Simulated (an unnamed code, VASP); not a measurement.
# InP in two plane-wave programs, part 2 of 2

Aim: how closely do two programs agree when they are given the same cell, functional and k mesh? The cell is taken from a series of runs on this material, whose earlier steps may have relaxed, scaled, displaced or heated it; both programs get it as it stands.

VASP 6.6.1 and the unnamed code.

So far: Starting point; VASP: zone-centre phonons, PBE.

## Step 3: unnamed code: zone-centre phonons, PBE

Level of this step: the unnamed code beside VASP: Kohn-Sham DFT, plane waves, PBE (unnamed code).

The unnamed code runs on its PAW soft_1 files.

The same cell, functional and mesh now go to the unnamed code, which takes its cutoff from its data sets.

The input, input.yaml:

```yaml
crystal:
  lattice:
    - [-0.0608800914, 2.9215455405, 3.0402565871]
    - [2.9215455405, -0.0608800914, 3.0402565871]
    - [2.8606654491, 2.8606654491, 0.0]
  atoms:
    - { symbol: P, position: [0.7466411587, 0.7466411587, 0.7533588413] }
    - { symbol: In, position: [0.0033588413, 0.0033588413, -0.0033588413] }
kpoints:
  mp_grid: { grid: [20, 20, 20] }
hamiltonian:
  xc: pbe
  pseudopotentials: { kind: paw, paw: { folder: soft_1 } }
scf:
  occupations: { method: fixed }
output:
  eigenvalues: true
phonons:
  method: dfpt
```

On the command line:

```sh
$ dft run input.yaml --threads 4 --pin off --max-ram 10240MiB --backend cpu --events-out ev --progress --plain --runs-dir out
```

Numbers of over 12 decimals in the logs are rounded to 6 here.

Output:

```text
zone centre: on kpoints.mp_grid the ground state, and the responses unless they are solved on pairs of k-points, stand on 2112 of the mesh's 8000 k-points, reduced under 2 symmetry operations, with k and −k counted as one. Each operation leaves every solved displacement unchanged or reverses it
Engine: dft, aarch64-unknown-linux-gnu
Pseudopotentials: kind: paw
Pseudopotential: P, paw, valence charge 5, recommended cutoff 420 eV (normal), soft_1/P.paw
Pseudopotential: In, paw, valence charge 13, recommended cutoff 420 eV (normal), soft_1/In.paw
Functional definition: PBE
  parameter kappa = 0.804
  parameter beta = 0.066725
  exchange = pbe_x(kappa = kappa, mu = beta*pi^2/3)
  correlation = pbe_c(beta = beta)
Crystal: 2 atoms, lattice volume = 51.877 Å³
Basis set: ecut = 420 eV, 999 PW (Γ), exchange–correlation on 60×60×60 points (8 copies of the dense FFT grid, shifted against one another)
Bands: 13, of which v1, the nominal top of the filled ones, is band 9 counted from 1 (8 counted from 0)
Symmetry: 4 space group operations
k-points: 2112 of 8000 (irreducible under 2 space group operations, time reversal used)
Non-local potential: P, projectors of the file, l = 0: 2, l = 1: 2, l = 2: 1
Non-local potential: In, projectors of the file, l = 0: 2, l = 1: 2, l = 2: 2, l = 3: 1
PAW form: soft (Blöchl's): semilocal exchange-correlation on the pseudo side does not see the compensation charge
PAW one-centre angular grid: P, 110 points (default); XC on 64 Gauss nodes
PAW one-centre angular grid: In, 590 points (default); XC on 64 Gauss nodes
Initial density: superposition of atomic densities (chi_scale 0.1, normalization cell, long waves kept (reshape's long-wave potential 0.00 eV rms))
Initial wavefunctions: pseudopotential atomic-orbital guess
Functional: x = pbe(κ = 0.804, μ = 0.219515), c = pbe(β = 0.066725)
SCF iter   1: F=—  HF=-6354.269747 eV  |F-HF|=—  |Δ(HF+E_count)|=         —  Δρ=3.36e-2  dr2=8.55e-1  ethr=3.10e-3  ⟨swp⟩=5.0  Hψ=148111  notcnv=0  defer=4095
preconditioner: auto → none  [insulator: Δε(μ)=0.622 eV  Ē_g=14.371 eV  n_scr=14 (ndim 8)  ℏωp=21.9 eV  f_vac=0.000  ε∞_Penn≈3.3]
SCF iter   2: F=—  HF=-6354.062876 eV  |F-HF|=—  |Δ(HF+E_count)|=   2.07e-1  Δρ=1.55e-2  dr2=9.19e-2  ethr=3.10e-3  ⟨swp⟩=3.4  Hψ=59558  notcnv=0  defer=4130
SCF iter   3: F=—  HF=-6354.053340 eV  |F-HF|=—  |Δ(HF+E_count)|=   9.54e-3  Δρ=6.24e-3  dr2=1.49e-2  ethr=5.11e-4  ⟨swp⟩=2.5  Hψ=42802  notcnv=0  defer=4217
SCF iter   4: F=—  HF=-6354.053459 eV  |F-HF|=—  |Δ(HF+E_count)|=   1.19e-4  Δρ=9.90e-4  dr2=3.50e-4  ethr=8.30e-5  ⟨swp⟩=3.6  Hψ=52193  notcnv=0  defer=4224
SCF iter   5: F=—  HF=-6354.053387 eV  |F-HF|=—  |Δ(HF+E_count)|=   7.26e-5  Δρ=2.28e-4  dr2=1.27e-5  ethr=1.94e-6  ⟨swp⟩=2.0  Hψ=50688  notcnv=0  defer=4224
SCF iter   6: F=—  HF=-6354.053400 eV  |F-HF|=—  |Δ(HF+E_count)|=   1.33e-5  Δρ=2.94e-5  dr2=4.13e-7  ethr=7.04e-8  ⟨swp⟩=2.1  Hψ=36756  notcnv=0  defer=3359
SCF iter   7: F=—  HF=-6354.053400 eV  |F-HF|=—  |Δ(HF+E_count)|=  4.20e-10  Δρ=7.65e-6  dr2=3.08e-8  ethr=2.29e-9  ⟨swp⟩=2.0  Hψ=46464  notcnv=0  defer=426
SCF iter   8: F=—  HF=-6354.053400 eV  |F-HF|=—  |Δ(HF+E_count)|=   1.00e-8  Δρ=1.62e-6  dr2=1.59e-9  ethr=1.71e-10  ⟨swp⟩=2.0  Hψ=46464  notcnv=0  defer=422
SCF iter   9: F=-6354.053400 eV  HF=-6354.053400 eV  |F-HF|=1.18e-11  |Δ(HF+E_count)|=  3.40e-10  Δρ=2.99e-7  dr2=4.83e-11  ethr=1.00e-12  ⟨swp⟩=10.6  Hψ=209435  notcnv=0
SCF 1 converged in 9 iterations: F = -6354.053400 eV  dr2 = 4.83e-11
  greatest PAW one-centre occupation: 0.981 electrons in one spin orbital (limit 2), on the In atom at site 1 (counted from 0), in its partial waves of l = 2
DFPT response loops at Γ: preconditioner auto → none (the input reference at scf.mixing.eps_inf says where Resta's filter doesn't serve); β = 0.50; Broyden in place of MSR1
SCF converged after 9 iterations
Free energy (F): -6354.053400 eV
Harris-Foulkes:  -6354.053400 eV  (|F-HF|=1.18e-11)
Internal energy: -6354.053400 eV  (E = F + TS)
E sigma→0 (E₀):  -6354.053400 eV
Fermi energy:    6.861312 eV
--- Per-component energies (eV) ---
  E_band       = -56.988462
  E_kinetic    = 286.764203
  E_local      = -1348.746862  (includes V_loc(G=0)·N_el)
  E_nonlocal   = 359.585759
  E_hartree    = 540.535106
  E_xc         = -215.084512
  E_vxc        = -149.467877  (∫ρ·V_xc dr)
  E_paw        = -4768.399073  (= ΣΔE_a)
  E_vpaw       = -286.193937  (= ΣTr[D̂ρ^β])
  E_aug_tail   = 0.000142  (compensation charges beyond the density's cutoff)
  E_ewald      = -1208.708163
  E_smearing   = -0.000000  (= −TS)
  E_closure    = 0.000000  (closes the sum)
  Σ components = -6354.053400   (vs F -6354.053400, Δ=0.00e0)
--- Band table (eV; the first three rows and the last of 2112) ---
  k-point 0: bands = [... 5 lower, -4.6572, 6.5049, 6.5789, 6.8613, 7.1631, 10.5091, 10.8270, 10.9683]
  k-point 1: bands = [... 5 lower, -4.6286, 6.2061, 6.5490, 6.6437, 7.5544, 10.5622, 10.8542, 10.9757]
  k-point 2: bands = [... 5 lower, -4.5438, 5.5504, 6.4664, 6.5143, 7.9613, 10.7095, 10.8711, 11.1036]
  k-point 2111: bands = [... 5 lower, -2.5038, 0.8756, 4.3740, 4.8083, 8.4597, 9.3166, 15.4142, 16.0354]
--- Phonons (Γ-DFPT): 4 representative perturbations + reference, on 2112 of 8000 k-points (Σ response iterations 12) ---
  k mesh reduced under 2 symmetry operations, with k and −k counted as one. Each operation leaves every solved displacement unchanged or reverses it
  ASR residual: 4.606e-5 → 0.000e0 eV/Å²; symmetrization residual: 1.869e-6 eV/Å²
  ASR residual per site (eV/Å²): 4.61e-5 4.02e-5
  Γ frequencies (cm⁻¹): 0.00 0.00 0.00 286.00 291.25 294.25
  non-analytic LO–TO correction: not included (Born effective charges unavailable; polar crystals: no LO–TO splitting at Γ)
```

Wall time 2.8 min (4 threads of Arm Neoverse V1, shared host); peak memory 3.8 GiB.

## Step 4: Side by side

Known differences besides the potentials themselves: fixed occupations in the unnamed code, narrow Gaussian smearing in VASP; the cutoff is 420 eV in the unnamed code and 500 eV in VASP. Total energies have different zeros and are not compared.

Compared:

```tsv
quantity	unnamed code	VASP	difference
optical mode 1 (cm⁻¹)	286.0	284.7	+0.44 %
optical mode 2 (cm⁻¹)	291.2	290.0	+0.42 %
optical mode 3 (cm⁻¹)	294.2	293.1	+0.40 %
```

Modes are paired by rising frequency, not by their patterns, so a pair may set unlike modes beside each other; they are those without the splitting of longitudinal modes.

## Step 5: Summary of results

- r.m.s. difference of the optical zone-centre modes, each program's sorted by frequency (zone-centre phonons, PBE): 1.2 cm⁻¹

What this shows: The r.m.s. difference of the optical zone-centre modes, each program's sorted by frequency is 1.2 cm⁻¹ (zone-centre phonons, PBE). How closely two codes agree says nothing of how well the functional describes the real material.

[Lines on the potential files, build, host, timing and source positions are cut from VASP's logs without a mark.]

[Logs are printed without paths, hosts, clocks, repeated set-up lines and the standing remarks that a program may print on its own settings, such as how far it seeks lower states.]

[Hosts, paths, dates, database ids (printed as entryN), source tags and the programs' standing remarks are cut or masked in the printed files.]

[VASP runs that did not converge can be left out without a line of their own.]
